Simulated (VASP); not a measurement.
# GaNi (P4/mmm) in VASP: a series of runs

GaNi is run at these levels: PBEsol; tasks: single point.

All numbers are computed with VASP 6.6.1; they aren't measurements. Logs are shortened: lines on timing, memory, paths and dates and some standing lists are left out, and cuts for length are marked.

### 1 The cell of the first run

It takes space group P4/mmm (No. 123, tetragonal). Conventional cell: a = 2.742 Å, b = 2.742 Å, c = 2.886 Å, α = 90.00°, β = 90.00°, γ = 90.00°. Within 3.2 Å of Ga (site symmetry 4/mmm) lie 8 Ni at 2.42 Å and 6 Ga at 2.74 to 2.89 Å. Ni (site symmetry 4/mmm) has 8 Ga at 2.42 Å and 6 Ni at 2.74 to 2.89 Å within 3.2 Å.

### 2 Single point, PBEsol (strain -0.050 along x and y, +0.000 along z)

INCAR

```
SYSTEM = GaNi
ALGO = Fast
EDIFF = 1E-6
ENCUT = 520
GGA = PS
ISIF = 2
ISMEAR = 0
LASPH = .TRUE.
LCHARG = .FALSE.
LREAL = .FALSE.
LWAVE = .FALSE.
NBANDS = 18
NELM = 80
PREC = Accurate
SIGMA = 0.15
```

KPOINTS

```
k-points
0
G
  16 16 16
  0 0 0
```

POSCAR

```
GaNi
1.0
    2.7417000000      0.0000000000      0.0000000000
    0.0000000000      2.7417000000      0.0000000000
    0.0000000000      0.0000000000      2.8860000000
Ga Ni
1 1
Direct
    0.0000000000      0.0000000000      0.0000000000
    0.5000000000      0.5000000000      0.5000000000
```

Potentials or basis: VASP PAW PBE potentials, release 64 (Ga_d, Ni).

Run with:

```bash
> cat potpaw_PBE.64/Ga_d/POTCAR potpaw_PBE.64/Ni/POTCAR > POTCAR
> mpirun -np 1 vasp_std > vasp.out
```

OUTCAR:

```text
SYSTEM = GaNi
   EDIFF = 1E-6
   ENCUT = 520
   GGA = PS
   ISIF = 2
   ISMEAR = 0
   LASPH = .TRUE.
   LREAL = .FALSE.
   NELM = 80
   PREC = Accurate

 ion  position               nearest neighbor table
   1  0.000  0.000  0.000-   2 2.42   2 2.42   2 2.42   2 2.42   2 2.42   2 2.42   2 2.42   2 2.42

   2  0.500  0.500  0.500-   1 2.42   1 2.42   1 2.42   1 2.42   1 2.42   1 2.42   1 2.42   1 2.42

  LATTYP: Found a simple tetragonal cell.
 ALAT       =     2.7417000000
 C/A-ratio  =     1.0526315789

  Lattice vectors:

 A1 = (   2.7417000000,   0.0000000000,   0.0000000000)
 A2 = (   0.0000000000,   2.7417000000,   0.0000000000)
 A3 = (   0.0000000000,   0.0000000000,   2.8860000000)

Analysis of symmetry for initial positions (statically):
=====================================================================
 Subroutine PRICEL returns:
 Original cell was already a primitive cell.

 Routine SETGRP: Setting up the symmetry group for a
 simple tetragonal supercell.

 Subroutine GETGRP returns: Found 16 space group operations
 (whereof 16 operations were pure point group operations)
 out of a pool of 16 trial point group operations.

The static configuration has the point symmetry D_4h.

Analysis of symmetry for dynamics (positions and initial velocities):
=====================================================================
 Subroutine PRICEL returns:
 Original cell was already a primitive cell.

 Routine SETGRP: Setting up the symmetry group for a
 simple tetragonal supercell.

 Subroutine GETGRP returns: Found 16 space group operations
 (whereof 16 operations were pure point group operations)
 out of a pool of 16 trial point group operations.

The dynamic configuration has the point symmetry D_4h.

 Subroutine INISYM returns: Found 16 space group operations
 (whereof 16 operations are pure point group operations),
 and found     1 'primitive' translations

----------------------------------------------------------------------------------------

                                     Primitive cell

  volume of cell :      21.6938

  direct lattice vectors                    reciprocal lattice vectors
     2.741700000  0.000000000  0.000000000     0.364737207  0.000000000  0.000000000
     0.000000000  2.741700000  0.000000000     0.000000000  0.364737207  0.000000000
     0.000000000  0.000000000  2.886000000     0.000000000  0.000000000  0.346500347

  length of vectors
[... 81 lines left out ...]
   NELM   =     80;   NELMIN=  2; NELMDL= -5     # of ELM steps
   EDIFF  = 0.1E-05   stopping-criterion for ELM
   LREAL  =      F    real-space projection
   EDIFFG = 0.1E-04   stopping-criterion for IOM
   NSW    =      0    number of steps for IOM
   IBRION =     -1    ionic relax: 0-MD 1-quasi-New 2-CG
   NFREE  =      0    steps in history (QN), initial steepest desc. (CG)
   ISIF   =      2    stress and relaxation
   ISYM   =      2    0-nonsym 1-usesym 2-fastsym
   POTIM  = 0.5000    time-step for ionic-motion
   TEBEG  =    0.0;   TEEND  =   0.0 temperature during run
   PSTRESS=    0.0 pullay stress
   NELECT =      23.0000    total number of electrons
   NUPDOWN=      -1.0000    fix difference up-down
   EMIN   =  10.00;   EMAX   =-10.00  energy-range for DOS
   EFERMI =   0.00;   METHOD = LEGACY
   ISMEAR =     0;   SIGMA  =   0.15  broadening in eV -4-tet -1-fermi 0-gaus
   EFERMI_NEDOS =   21; number of points for ismear=-14 and -15
   IALGO  =     68    algorithm
   IMIX   =      4    mixing-type and parameters
     AMIX     =   0.40;   BMIX     =  1.00
     AMIX_MAG =   1.60;   BMIX_MAG =  1.00
  volume/ion in A,a.u.               =      10.85        73.20
  Fermi-wavevector in a.u.,A,eV,Ry     =   1.669317  3.154551 37.914239  2.786618
  Thomas-Fermi vector in A             =   2.755010
   LORBIT       =      0    0 simple, 1 ext, 2 COOP (PROOUT), +10 PAW based schemes
   GGA     = PS    functional components
   LHFCALC =     F    Hartree Fock is set to
   AEXX    =    0.0000 exact exchange contribution
   IVDW    =     0    specifies the selected vdW correction
   LEPSILON=     F    determine dielectric tensor
   LRPA    =     F    only Hartree local field effects (RPA)
 non-spin polarized calculation
 RMM-DIIS sequential band-by-band and
 Gauss-broadening in eV      SIGMA  =   0.15
  energy-cutoff  :      520.00
  volume of cell :       21.69
 maximum number of plane-waves:       600
   NGX = 11   NGY = 11   NGZ = 11

 number of electron      23.0000027 magnetization

 Free energy of the ion-electron system (eV)
  ---------------------------------------------------
  ext. energy  EPLUGINS =         0.00000000
  ---------------------------------------------------
  free energy    TOTEN  =       -10.21305929 eV

  energy without entropy =      -10.20513477  energy(sigma->0) =      -10.20909703

 E-fermi :  10.7805     XC(G=0): -13.8549

 val. band max:       10.7799891283   @ k =   0.3750   0.1250   0.2500
 cond. band min:      10.7917940021   @ k =   0.3125   0.0000   0.0000
 fundamental gap:      0.0118048737
 Fermi energy:        10.7804740335

 k-point     1 :       0.0000    0.0000    0.0000
  band No.  band energies     occupation
      1      -4.7434      2.00000
      2      -4.6868      2.00000
      3      -4.2687      2.00000
      4      -4.2687      2.00000
      5      -4.2364      2.00000
      6      -2.4003      2.00000
[... 481 lines left out ...]
      5      -4.2654      2.00000
      6       2.6004      2.00000
[... 10 lines left out ...]
     17      23.2082      0.00000
     18      25.8001      0.00000

 [... further k-points ...]

------------------------ aborting loop because EDIFF is reached ----------------------------------------

  FORCE on cell =-STRESS in cart. coord.  units (eV):
  Direction    XX          YY          ZZ          XY          YZ          ZX
  --------------------------------------------------------------------------------------
  -------------------------------------------------------------------------------------
  Total        2.8249784      2.8249784      2.5420078      0.0000000     -0.0000000      0.0000000
  in kB      208.6361326    208.6361326    187.7376039      0.0000000     -0.0000000      0.0000000
  external PRESSURE =     201.6699564 kB  Pullay stress =       0.0000000 kB

 VOLUME and BASIS-vectors are now :
 -----------------------------------------------------------------------------
  energy-cutoff  :      520.00
  volume of cell :       21.69
      direct lattice vectors                 reciprocal lattice vectors
     2.741700000  0.000000000  0.000000000     0.364737207  0.000000000  0.000000000
     0.000000000  2.741700000  0.000000000     0.000000000  0.364737207  0.000000000
     0.000000000  0.000000000  2.886000000     0.000000000  0.000000000  0.346500347

 POSITION                                       TOTAL-FORCE (eV/Angst)
 -----------------------------------------------------------------------------------
      0.00000      0.00000      0.00000         0.000000      0.000000      0.000000
      1.37085      1.37085      1.44300         0.000000      0.000000      0.000000
 -----------------------------------------------------------------------------------
    total drift:                               -0.000000      0.000000      0.000000

  FREE ENERGIE OF THE ION-ELECTRON SYSTEM (eV)
  ---------------------------------------------------
  free  energy   TOTEN  =       -10.2130592850 eV

  energy  without entropy=      -10.2051347739  energy(sigma->0) =      -10.20909703
```

stdout:

```text
POSCAR found type information on POSCAR GaNi
 POSCAR found :  2 types and       2 ions
 scaLAPACK will be used
 -----------------------------------------------------------------------------
|                                                                             |
|                                                                             |
|     You enforced a specific xc type in the INCAR file but a different       |
|     I HOPE YOU KNOW WHAT YOU ARE DOING!                                     |
|                                                                             |
 -----------------------------------------------------------------------------

 LDA part: xc-table for (Slater+PW92), standard interpolation
 POSCAR, INCAR and KPOINTS ok, starting setup
 FFT: planning ... GRIDC
 FFT: planning ... GRID_SOFT
 FFT: planning ... GRID
 WAVECAR not read
 entering main loop
WARNING in EDDRMM: call to ZHEGV failed, returncode =   6  3     15
```

Wall time 1.7 min (1 thread of Intel Xeon Platinum 8375C at 2.90GHz (Ice Lake), shared host); peak memory 0.27 GiB.

What came out:

```yaml
Free_energy: -10.2131 eV
Pressure: 20.2 GPa
```

Levels at points of the mesh, in eV from the Fermi level:
```csv
k point,band 8,band 9,band 10,band 11,band 12,band 13,band 14,band 15,band 16,band 17
"(0.00, 0.00, 0.00)",-3.38,-1.66,-1.66,-1.53,3.95,5.89,5.89,10.46,11.65,13.74
"(0.50, 0.00, 0.00)",-3.16,-2.85,-2.49,-1.67,-0.57,10.30,11.67,11.76,11.86,13.73
"(0.50, 0.50, 0.00)",-3.52,-3.12,-2.22,-2.22,-1.00,2.12,3.04,11.56,14.80,14.80
"(0.00, 0.00, 0.50)",-3.25,-2.51,-2.51,-1.54,-1.00,11.29,11.29,12.28,13.32,13.32
"(0.50, 0.00, 0.50)",-3.72,-3.32,-2.05,-2.00,-1.16,1.76,2.51,12.92,16.05,16.26
"(0.50, 0.50, 0.50)",-4.89,-1.15,-0.98,1.20,3.60,3.60,3.62,4.25,4.25,4.85
```

Caveat: the cell differs from its parent crystal (strain -0.050 along x and y, +0.000 along z); the PAW data sets were made with another functional, which shifts forces and pressure a little. Spin polarisation is off, so any magnetic state and its effect on volume and gap are missing.

### 3 Single point, PBEsol (strain -0.025 along x and y, -0.050 along z)

INCAR

```
PREC     = Accurate       # precision mode
ENCUT    = 520            # plane-wave cutoff, eV
EDIFF    = 1E-6           # SCF threshold, eV
ISMEAR   = 0              # smearing method
SIGMA    = 0.15           # smearing width, eV
LREAL    = F              # projectors in reciprocal space
LASPH    = T              # aspherical terms in the spheres
NELM     = 100            # most SCF steps
ALGO     = Fast           # electronic algorithm
ISIF     = 2              # what is computed and relaxed
LWAVE    = F              # write WAVECAR
LCHARG   = F              # write CHGCAR
GGA      = PS             # functional
NBANDS   = 18             # bands
```

KPOINTS

```
regular mesh
0
Gamma
  16 16 16
```

POSCAR

```
GaNi
1.0
    2.8138500000      0.0000000000      0.0000000000
    0.0000000000      2.8138500000      0.0000000000
    0.0000000000      0.0000000000      2.7417000000
Ga Ni
1 1
Direct
    0.0000000000      0.0000000000      0.0000000000
    0.5000000000      0.5000000000      0.5000000000
```

Potentials or basis: VASP PAW PBE potentials, release 64 (Ga_d, Ni).

Run with:

```bash
> cat potpaw_PBE.64/Ga_d/POTCAR potpaw_PBE.64/Ni/POTCAR > POTCAR
> mpirun -np 1 vasp_std > vasp.out
```

Run time: 87 s. Hardware: 1 thread of Intel Xeon Platinum 8375C at 2.90GHz (Ice Lake), shared host; peak memory 0.27 GiB.

Results (log left out):

```yaml
Free_energy: -10.2184 eV
Pressure: 20.1 GPa
```

Stress tensor (GPa, compression positive):
```
19.64  0.00  0.00
 0.00 19.64  0.00
 0.00  0.00 21.06
```

Levels at points of the mesh, in eV from the Fermi level:
| k point | band 9 | band 10 | band 11 | band 12 | band 13 | band 14 | band 15 | band 16 |
| --- | --- | --- | --- | --- | --- | --- | --- | --- |
| (0.00, 0.00, 0.00) | -1.67 | -1.60 | -1.60 | 4.89 | 4.89 | 5.89 | 10.98 | 11.30 |
| (0.50, 0.00, 0.00) | -2.68 | -2.49 | -1.61 | -0.78 | 10.75 | 11.57 | 12.03 | 12.50 |
| (0.50, 0.50, 0.00) | -3.33 | -2.02 | -2.02 | -1.14 | 1.76 | 2.47 | 12.90 | 16.15 |
| (0.00, 0.00, 0.50) | -2.67 | -2.67 | -1.67 | -0.56 | 11.04 | 11.04 | 11.99 | 12.71 |
| (0.50, 0.00, 0.50) | -3.22 | -2.14 | -2.11 | -1.08 | 1.94 | 2.77 | 12.19 | 15.39 |
| (0.50, 0.50, 0.50) | -1.10 | -1.02 | 1.17 | 3.58 | 3.59 | 3.59 | 4.25 | 4.55 |

Caveat: the cell differs from its parent crystal (strain -0.025 along x and y, -0.050 along z); the PAW data sets were made with another functional, which shifts forces and pressure a little. Spin polarisation is off, so any magnetic state and its effect on volume and gap are missing.

(Continued in part 2 of 2.)
